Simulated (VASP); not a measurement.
# SrFe2As2 (I4/mmm) in VASP: notebook

SrFe2As2 is run at these levels: PBEsol; tasks: single point.

Program: VASP 6.6.1. These are calculated values, not measurements. Logs are shortened: lines on timing, memory, paths and dates and some standing lists are left out, and cuts for length are marked.

**1. The cell of the first run**

Symmetry: I4/mmm, No. 139, tetragonal system. The conventional cell has a = 3.970 Å, b = 3.970 Å, c = 12.095 Å, α = 90.00°, β = 90.00°, γ = 90.00°. Sr (site symmetry 4/mmm) has 10 As at 3.35 to 4.21 Å and 8 Fe at 3.62 Å and 4 Sr at 3.97 Å within 4.4 Å. Fe (site symmetry -4m2) has 4 As at 2.31 Å and 4 Fe at 2.81 Å within 3.1 Å. As (site symmetry 4mm) has 4 Fe at 2.31 Å within 3.1 Å.

**2. Single point, PBEsol (19.06 Å³/atom)**

File INCAR:

```
  PREC = Accurate
  ENCUT = 520
  EDIFF = 1E-7
  ISMEAR = 0
  SIGMA = 0.1
  LREAL = F
  LASPH = T
  NELM = 100
  ALGO = Fast
  ISIF = 2
  LWAVE = F
  LCHARG = F
  GGA = PS
  NBANDS = 26
```

File KPOINTS:

```
regular mesh
0
Gamma
  12 12 12
```

File POSCAR:

```
SrFe2As2
1.0
   -1.9847826741      1.9847826741      6.0473129900
    1.9847826741     -1.9847826741      6.0473129900
    1.9847826741      1.9847826741     -6.0473129900
Sr Fe As
1 2 2
Direct
    0.0000000000      0.0000000000      0.0000000000
    0.2500000000      0.7500000000      0.5000000000
    0.7500000000      0.2500000000      0.5000000000
    0.3481376744      0.3481376744      0.0000000000
    0.6518623256      0.6518623256      0.0000000000
```

Potentials or basis: VASP PAW PBE potentials, release 64 (Sr_sv, Fe, As).

On the command line:

```console
cat potpaw_PBE.64/Sr_sv/POTCAR potpaw_PBE.64/Fe/POTCAR potpaw_PBE.64/As/POTCAR > POTCAR
mpirun -np 1 vasp_std > vasp.out
```

OUTCAR:

```text
PREC = Accurate
   ENCUT = 520
   EDIFF = 1E-7
   ISMEAR = 0
   LREAL = F
   LASPH = T
   NELM = 100
   ISIF = 2
   GGA = PS

 ion  position               nearest neighbor table
   1  0.000  0.000  0.000-   5 3.35   5 3.35   5 3.35   4 3.35   5 3.35   4 3.35   4 3.35   4 3.35
                             2 3.62   3 3.62   3 3.62   2 3.62   3 3.62   2 3.62   2 3.62   3 3.62
   2  0.250  0.750  0.500-   4 2.31   5 2.31   4 2.31   5 2.31   3 2.81   3 2.81   3 2.81   3 2.81
                             1 3.62   1 3.62   1 3.62   1 3.62
   3  0.750  0.250  0.500-   4 2.31   5 2.31   4 2.31   5 2.31   2 2.81   2 2.81   2 2.81   2 2.81
                             1 3.62   1 3.62   1 3.62   1 3.62
   4  0.348  0.348  0.000-   2 2.31   3 2.31   2 2.31   3 2.31   1 3.35   1 3.35   1 3.35   1 3.35

   5  0.652  0.652  0.000-   2 2.31   3 2.31   2 2.31   3 2.31   1 3.35   1 3.35   1 3.35   1 3.35

  LATTYP: Found a body centered tetragonal cell.
 ALAT       =     3.9695653482
 C/A-ratio  =     3.0468388650

  Lattice vectors:

 A1 = (  -1.9847826741,   1.9847826741,   6.0473129900)
 A2 = (   1.9847826741,  -1.9847826741,   6.0473129900)
 A3 = (   1.9847826741,   1.9847826741,  -6.0473129900)

Analysis of symmetry for initial positions (statically):
=====================================================================
 Subroutine PRICEL returns:
 Original cell was already a primitive cell.

 Routine SETGRP: Setting up the symmetry group for a
 body centered tetragonal supercell.

 Subroutine GETGRP returns: Found 16 space group operations
 (whereof 16 operations were pure point group operations)
 out of a pool of 16 trial point group operations.

The static configuration has the point symmetry D_4h.

Analysis of symmetry for dynamics (positions and initial velocities):
=====================================================================
 Subroutine PRICEL returns:
 Original cell was already a primitive cell.

 Routine SETGRP: Setting up the symmetry group for a
 body centered tetragonal supercell.

 Subroutine GETGRP returns: Found 16 space group operations
 (whereof 16 operations were pure point group operations)
 out of a pool of 16 trial point group operations.

The dynamic configuration has the point symmetry D_4h.

 Subroutine INISYM returns: Found 16 space group operations
 (whereof 16 operations are pure point group operations),
 and found     1 'primitive' translations

----------------------------------------------------------------------------------------

                                     Primitive cell

  volume of cell :      95.2902

  direct lattice vectors                    reciprocal lattice vectors
    -1.984782674  1.984782674  6.047312990     0.000000000  0.251916750  0.082681350
     1.984782674 -1.984782674  6.047312990     0.251916750  0.000000000  0.082681350
     1.984782674  1.984782674 -6.047312990     0.251916750  0.251916750  0.000000000

  length of vectors
     6.666987245  6.666987245  6.666987245     0.265138180  0.265138180  0.356264084

  position of ions in fractional coordinates (direct lattice)
     0.000000000  0.000000000  0.000000000
     0.250000000  0.750000000  0.500000000
     0.750000000  0.250000000  0.500000000
     0.348137674  0.348137674  0.000000000
     0.651862326  0.651862326  0.000000000

  ion indices of the primitive-cell ions
   primitive index   ion index
                 1           1
                 2           2
                 3           3
                 4           4
                 5           5

----------------------------------------------------------------------------------------

 KPOINTS: regular mesh

Automatic generation of k-mesh.
 Grid dimensions read from file:
 generate k-points for:   12   12   12

 Generating k-lattice:

  Cartesian coordinates                     Fractional coordinates (reciprocal lattice)
     0.000000000  0.020993062  0.006890112     0.083333333  0.000000000  0.000000000
     0.020993062  0.000000000  0.006890112     0.000000000  0.083333333  0.000000000
     0.020993062  0.020993062  0.000000000     0.000000000  0.000000000  0.083333333

  Length of vectors
     0.022094848  0.022094848  0.029688674

  Shift w.r.t. Gamma in fractional coordinates (k-lattice)
     0.000000000  0.000000000  0.000000000

 Subroutine IBZKPT returns following result:
 ===========================================

 Found    163 irreducible k-points:

 Following reciprocal coordinates:
            Coordinates               Weight
  0.000000  0.000000  0.000000      1.000000
  0.083333  0.000000 -0.000000      8.000000
  0.166667  0.000000 -0.000000      8.000000
  0.250000  0.000000 -0.000000      8.000000
  0.333333 -0.000000  0.000000      8.000000
  0.416667 -0.000000  0.000000      8.000000
[... 16 lines left out ...]
  0.500000  0.166667 -0.000000     16.000000
 -0.416667  0.166667 -0.000000     16.000000
 [... further k-points ...]
   k-points           NKPTS =    163   k-points in BZ     NKDIM =    163   number of bands    NBANDS=     26
   number of dos      NEDOS =    301   number of ions     NIONS =      5
   total plane-waves  NPLWV = 125000
   dimension x,y,z NGX =    50 NGY =   50 NGZ =   50
   dimension x,y,z NGXF=   100 NGYF=  100 NGZF=  100
   ions per type =               1   2   2
   NGX,Y,Z   is equivalent  to a cutoff of  12.47, 12.47, 12.47 a.u.
   NGXF,Y,Z  is equivalent  to a cutoff of  24.94, 24.94, 24.94 a.u.
 SYSTEM =  unknown system
   PREC   = accura    normal or accurate (medium, high low for compatibility)
   ISTART =      0    job   : 0-new  1-cont  2-samecut
   ICHARG =      2    charge: 1-file 2-atom 10-const
   ISPIN  =      1    spin polarized calculation?
   LNONCOLLINEAR =      F non collinear calculations
   LSORBIT =      F    spin-orbit coupling
   LASPH  =      T    aspherical Exc in radial PAW
   ENCUT  =  520.0 eV  38.22 Ry    6.18 a.u.  12.40 12.40 12.40*2*pi/ulx,y,z
   NELM   =    100;   NELMIN=  2; NELMDL= -5     # of ELM steps
   EDIFF  = 0.1E-06   stopping-criterion for ELM
   LREAL  =      F    real-space projection
   EDIFFG = 0.1E-05   stopping-criterion for IOM
   NSW    =      0    number of steps for IOM
   IBRION =     -1    ionic relax: 0-MD 1-quasi-New 2-CG
   NFREE  =      0    steps in history (QN), initial steepest desc. (CG)
   ISIF   =      2    stress and relaxation
   ISYM   =      2    0-nonsym 1-usesym 2-fastsym
   POTIM  = 0.5000    time-step for ionic-motion
   TEBEG  =    0.0;   TEEND  =   0.0 temperature during run
   PSTRESS=    0.0 pullay stress
   NELECT =      36.0000    total number of electrons
   NUPDOWN=      -1.0000    fix difference up-down
   EMIN   =  10.00;   EMAX   =-10.00  energy-range for DOS
   EFERMI =   0.00;   METHOD = LEGACY
   ISMEAR =     0;   SIGMA  =   0.10  broadening in eV -4-tet -1-fermi 0-gaus
   EFERMI_NEDOS =   21; number of points for ismear=-14 and -15
   IALGO  =     68    algorithm
   IMIX   =      4    mixing-type and parameters
     AMIX     =   0.40;   BMIX     =  1.00
     AMIX_MAG =   1.60;   BMIX_MAG =  1.00
  volume/ion in A,a.u.               =      19.06       128.61
  Fermi-wavevector in a.u.,A,eV,Ry     =   1.183476  2.236446 19.056538  1.400616
  Thomas-Fermi vector in A             =   2.319710
   LORBIT       =      0    0 simple, 1 ext, 2 COOP (PROOUT), +10 PAW based schemes
   GGA     = PS    functional components
   LHFCALC =     F    Hartree Fock is set to
   AEXX    =    0.0000 exact exchange contribution
   IVDW    =     0    specifies the selected vdW correction
   LEPSILON=     F    determine dielectric tensor
   LRPA    =     F    only Hartree local field effects (RPA)
 non-spin polarized calculation
 RMM-DIIS sequential band-by-band and
 Gauss-broadening in eV      SIGMA  =   0.10
  energy-cutoff  :      520.00
  volume of cell :       95.29
 maximum number of plane-waves:      2607
 NGX is ok and might be reduce to    50
   NGX = 25   NGY = 25   NGZ = 25

 number of electron      35.9999992 magnetization

 Free energy of the ion-electron system (eV)
  ---------------------------------------------------
  ext. energy  EPLUGINS =         0.00000000
  ---------------------------------------------------
  free energy    TOTEN  =       -32.72983653 eV

  energy without entropy =      -32.71514149  energy(sigma->0) =      -32.72248901

 E-fermi :   4.8354     XC(G=0): -10.6357

 val. band max:        4.8331130445   @ k =   0.4167   0.3333   0.0000
 cond. band min:       4.8378937640   @ k =   0.0000   0.0000   0.0000
 fundamental gap:      0.0047807196
 Fermi energy:         4.8353874985

 k-point     1 :       0.0000    0.0000    0.0000
  band No.  band energies     occupation
      1     -30.8274      2.00000
      2     -12.8402      2.00000
      3     -12.8182      2.00000
      4     -12.8182      2.00000
      5      -7.7133      2.00000
      6      -5.8797      2.00000
[... 18 lines left out ...]
     25       9.3225      0.00000
     26       9.6412      0.00000

 k-point     2 :       0.0833    0.0000   -0.0000
  band No.  band energies     occupation
      1     -30.8265      2.00000
      2     -12.8380      2.00000
      3     -12.8369      2.00000
      4     -12.8165      2.00000
      5      -7.6575      2.00000
      6      -5.8912      2.00000
[... 18 lines left out ...]
     25       9.2115      0.00000
     26       9.8893      0.00000

 k-point     3 :       0.1667    0.0000   -0.0000
  band No.  band energies     occupation
      1     -30.8239      2.00000
      2     -12.8905      2.00000
      3     -12.8283      2.00000
      4     -12.8117      2.00000
      5      -7.4978      2.00000
      6      -5.9258      2.00000
[... 572 lines left out ...]
 k-point    23 :       0.5000    0.1667   -0.0000
  band No.  band energies     occupation
      1     -30.8101      2.00000
      2     -13.0792      2.00000
      3     -12.8528      2.00000
      4     -12.7818      2.00000
      5      -6.3795      2.00000
      6      -6.2645      2.00000
[... 18 lines left out ...]
     25       9.1119      0.00000
     26       9.4173      0.00000

 k-point    24 :      -0.4167    0.1667   -0.0000
  band No.  band energies     occupation
      1     -30.8110      2.00000
      2     -13.0624      2.00000
      3     -12.8553      2.00000
      4     -12.7841      2.00000
      5      -6.5925      2.00000
      6      -6.1069      2.00000
[... 18 lines left out ...]
     25       9.1368      0.00000
     26       9.3532      0.00000

 [... further k-points ...]
[... 5 lines left out ...]
  --------------------------------------------------------------------------------------
  -------------------------------------------------------------------------------------
  Total       -3.3940564     -3.3940564     -3.4852175      0.0000000     -0.0000000     -0.0000000
  in kB      -57.0665056    -57.0665056    -58.5992563      0.0000000     -0.0000000     -0.0000000
  external PRESSURE =     -57.5774225 kB  Pullay stress =       0.0000000 kB

 VOLUME and BASIS-vectors are now :
 -----------------------------------------------------------------------------
  energy-cutoff  :      520.00
  volume of cell :       95.29
      direct lattice vectors                 reciprocal lattice vectors
    -1.984782674  1.984782674  6.047312990     0.000000000  0.251916750  0.082681350
     1.984782674 -1.984782674  6.047312990     0.251916750  0.000000000  0.082681350
     1.984782674  1.984782674 -6.047312990     0.251916750  0.251916750  0.000000000

 POSITION                                       TOTAL-FORCE (eV/Angst)
 -----------------------------------------------------------------------------------
      0.00000      0.00000      0.00000         0.000000      0.000000     -0.000000
      1.98478     -0.00000      3.02366         0.000000      0.000000     -0.000000
     -0.00000      1.98478      3.02366         0.000000      0.000000      0.000000
      0.00000      0.00000      4.21059        -0.000000     -0.000000      0.041949
      0.00000      0.00000      7.88403         0.000000      0.000000     -0.041949
 -----------------------------------------------------------------------------------
    total drift:                               -0.000000      0.000000      0.000000

  FREE ENERGIE OF THE ION-ELECTRON SYSTEM (eV)
  ---------------------------------------------------
  free  energy   TOTEN  =       -32.7298365308 eV

  energy  without entropy=      -32.7151414896  energy(sigma->0) =      -32.72248901
```

It took 40 min on 1 thread of Intel Xeon Platinum 8259CL at 2.50GHz (Skylake/Cascade Lake), shared host; peak memory 0.68 GiB.

What came out:

* Free energy: -32.7298 eV
* Pressure: -5.8 GPa
* Largest force: 0.042 eV/Å
* Band gap on the k mesh: zero (bands 18 and 19 overlap by 0.70 eV)

Forces in eV/Å, atoms in the order of the input:
```
Sr   0.000  0.000  0.000
Fe   0.000  0.000  0.000
Fe   0.000  0.000  0.000
As   0.000  0.000  0.042
As   0.000  0.000 -0.042
```

Caveat: the cell stands under tension; the PAW data sets were made with another functional, which shifts forces and pressure a little; the run has no spin polarisation.

**3. Single point, PBEsol (17.85 Å³/atom)**

This run uses another cell than the first one, of 17.85 Å³/atom.

File INCAR:

```
SYSTEM = SrFe2As2
PREC = Accurate
ENCUT = 520
EDIFF = 1E-7
ISMEAR = 0
SIGMA = 0.1
LREAL = .FALSE.
LASPH = .TRUE.
NELM = 80
ALGO = Fast
ISIF = 2
LWAVE = .FALSE.
LCHARG = .TRUE.
GGA = PS
LELF = .TRUE.
LVHAR = .TRUE.
NBANDS = 26
```

File KPOINTS:

```
Automatic mesh
0
G
  12 12 12
  0 0 0
```

File POSCAR:

```
SrFe2As2
1.0
   -1.9674875689      1.9674875689      5.7624731193
    1.9674875689     -1.9674875689      5.7624731193
    1.9674875689      1.9674875689     -5.7624731193
Sr Fe As
1 2 2
Direct
    0.0000000000      0.0000000000      0.0000000000
    0.2500000000      0.7500000000      0.5000000000
    0.7500000000      0.2500000000      0.5000000000
    0.3521482903      0.3521482903      0.0000000000
    0.6478517097      0.6478517097      0.0000000000
```

Potentials or basis: VASP PAW PBE potentials, release 64 (Sr_sv, Fe, As).

On the command line:

```console
cat potpaw_PBE.64/Sr_sv/POTCAR potpaw_PBE.64/Fe/POTCAR potpaw_PBE.64/As/POTCAR > POTCAR
mpirun -np 1 vasp_std > vasp.out
```

Wall time 40 min (1 thread of Oxide Virtual Turin-like, shared host); peak memory 0.59 GiB.

The run converged. Its results:

- Free energy: -32.8493 eV
- Pressure: -1.3 GPa
- Largest force: 0.050 eV/Å
- Band gap on the k mesh: zero (bands 18 and 19 overlap by 1.00 eV)

Forces in eV/Å, atoms in the order of the input:
```
Sr   0.000  0.000  0.000
Fe   0.000  0.000  0.000
Fe   0.000  0.000  0.000
As   0.000  0.000  0.050
As   0.000  0.000 -0.050
```

Stress tensor (GPa, compression positive):
```
-1.26  0.00  0.00
 0.00 -1.26  0.00
 0.00  0.00 -1.51
```

Levels at points of the mesh, in eV from the Fermi level:
| k point | band 14 | band 15 | band 16 | band 17 | band 18 | band 19 | band 20 | band 21 | band 22 | band 23 |
| --- | --- | --- | --- | --- | --- | --- | --- | --- | --- | --- |
| (0.00, 0.00, 0.00) | -0.70 | -0.66 | -0.16 | -0.07 | -0.07 | 0.57 | 0.76 | 2.69 | 2.69 | 2.84 |
| (0.50, 0.00, 0.00) | -1.28 | -1.12 | -1.10 | -0.72 | -0.60 | 1.06 | 1.16 | 1.46 | 2.26 | 3.47 |
| (0.50, 0.50, 0.00) | -1.61 | -1.56 | -0.72 | -0.60 | -0.53 | -0.33 | -0.33 | 0.83 | 0.84 | 3.92 |
| (0.50, 0.50, 0.50) | -1.16 | -0.15 | -0.14 | 0.10 | 0.10 | 0.57 | 0.66 | 1.66 | 2.86 | 2.86 |

Caveat: the PAW data sets were made with another functional, which shifts forces and pressure a little; the run has no spin polarisation.

**4. Single point, PBEsol (18.37 Å³/atom)**

This run uses another cell than the first one, of 18.37 Å³/atom.

File INCAR:

```
  PREC = Accurate
  ENCUT = 520
  EDIFF = 1E-6
  ISMEAR = 0
  SIGMA = 0.1
  LREAL = False
  LASPH = True
  NELM = 100
  ALGO = Fast
  ISIF = 2
  LWAVE = False
  LCHARG = False
  GGA = PS
  NBANDS = 26
```

File KPOINTS:

```
regular mesh
0
Gamma
  12 12 12
```

File POSCAR:

```
SrFe2As2
1.0
   -1.9742358255      1.9742358255      5.8898399035
    1.9742358255     -1.9742358255      5.8898399035
    1.9742358255      1.9742358255     -5.8898399035
Sr Fe As
1 2 2
Direct
    0.0000000000      0.0000000000      0.0000000000
    0.2500000000      0.7500000000      0.5000000000
    0.7500000000      0.2500000000      0.5000000000
    0.3504108413      0.3504108413      0.0000000000
    0.6495891587      0.6495891587      0.0000000000
```

On the command line:

```console
cat potpaw_PBE.64/Sr_sv/POTCAR potpaw_PBE.64/Fe/POTCAR potpaw_PBE.64/As/POTCAR > POTCAR
mpirun -np 1 vasp_std > vasp.out
```

Wall time 41 min (1 thread of Oxide Virtual Turin-like, shared host); peak memory 0.61 GiB.

The run converged. Its results:

```yaml
Free_energy: -32.8351 eV
Pressure: -3.6 GPa
Largest_force: 0.045 eV/Å
Band_gap_on_the_k_mesh: zero (bands 18 and 19 overlap by 0.80 eV)
```

Forces on the atoms (eV/Å):
```
Sr   0.000  0.000  0.000
Fe   0.000  0.000  0.000
Fe   0.000  0.000  0.000
As   0.000  0.000  0.045
As   0.000  0.000 -0.045
```

Stress tensor (GPa, compression positive):
```
-3.49  0.00  0.00
 0.00 -3.49  0.00
 0.00  0.00 -3.76
```

Levels at points of the mesh, in eV from the Fermi level:
```
           k point  band 15  band 16  band 17  band 18  band 19  band 20  band 21  band 22
(0.00, 0.00, 0.00)    -0.63    -0.14    -0.03    -0.03     0.57     0.82     2.63     2.71
(0.50, 0.00, 0.00)    -1.09    -1.07    -0.68    -0.58     1.00     1.22     1.44     2.23
(0.50, 0.50, 0.00)    -1.52    -0.71    -0.68    -0.50    -0.31    -0.30     0.83     0.83
(0.50, 0.50, 0.50)    -0.15    -0.13     0.12     0.12     0.57     0.58     1.62     2.79
```

Caveat: the cell stands under tension; the PAW data sets were made with another functional, which shifts forces and pressure a little; the run has no spin polarisation. Spin polarisation is off, so any magnetic state and its effect on volume and gap are missing.

**5. Summary**

| cell | further INCAR settings | gap on the mesh (eV) | pressure (GPa) | largest force (eV/Å) |
| --- | --- | --- | --- | --- |
| a = 6.667 Å, angles 145.4, 145.4, 49.8°, 5 atoms, atomic positions A | ALGO = Fast; EDIFF = 1e-07; NBANDS = 26 | none | -5.8 | 0.04 |
| a = 6.399 Å, angles 144.2, 144.2, 51.5°, 5 atoms, atomic positions B | ALGO = Fast; EDIFF = 1e-07; NBANDS = 26 | none | -1.3 | 0.05 |
| a = 6.518 Å, angles 144.7, 144.7, 50.7°, 5 atoms, atomic positions C | ALGO = Fast; EDIFF = 1e-06; NBANDS = 26 | none | -3.6 | 0.04 |

Alike in all rows: task single point; level PBEsol; potentials or basis VASP PAW PBE potentials, release 64 (Sr_sv, Fe, As); no spin polarisation; k mesh 12 × 12 × 12; cutoff (eV) 520; smearing gaussian 0.1 eV.

Caveats: the PAW data sets were made with another functional, which shifts forces and pressure a little; the run has no spin polarisation; the cell stands under tension (at least some runs).

Absolute energies hang on the potentials; compare differences alone.
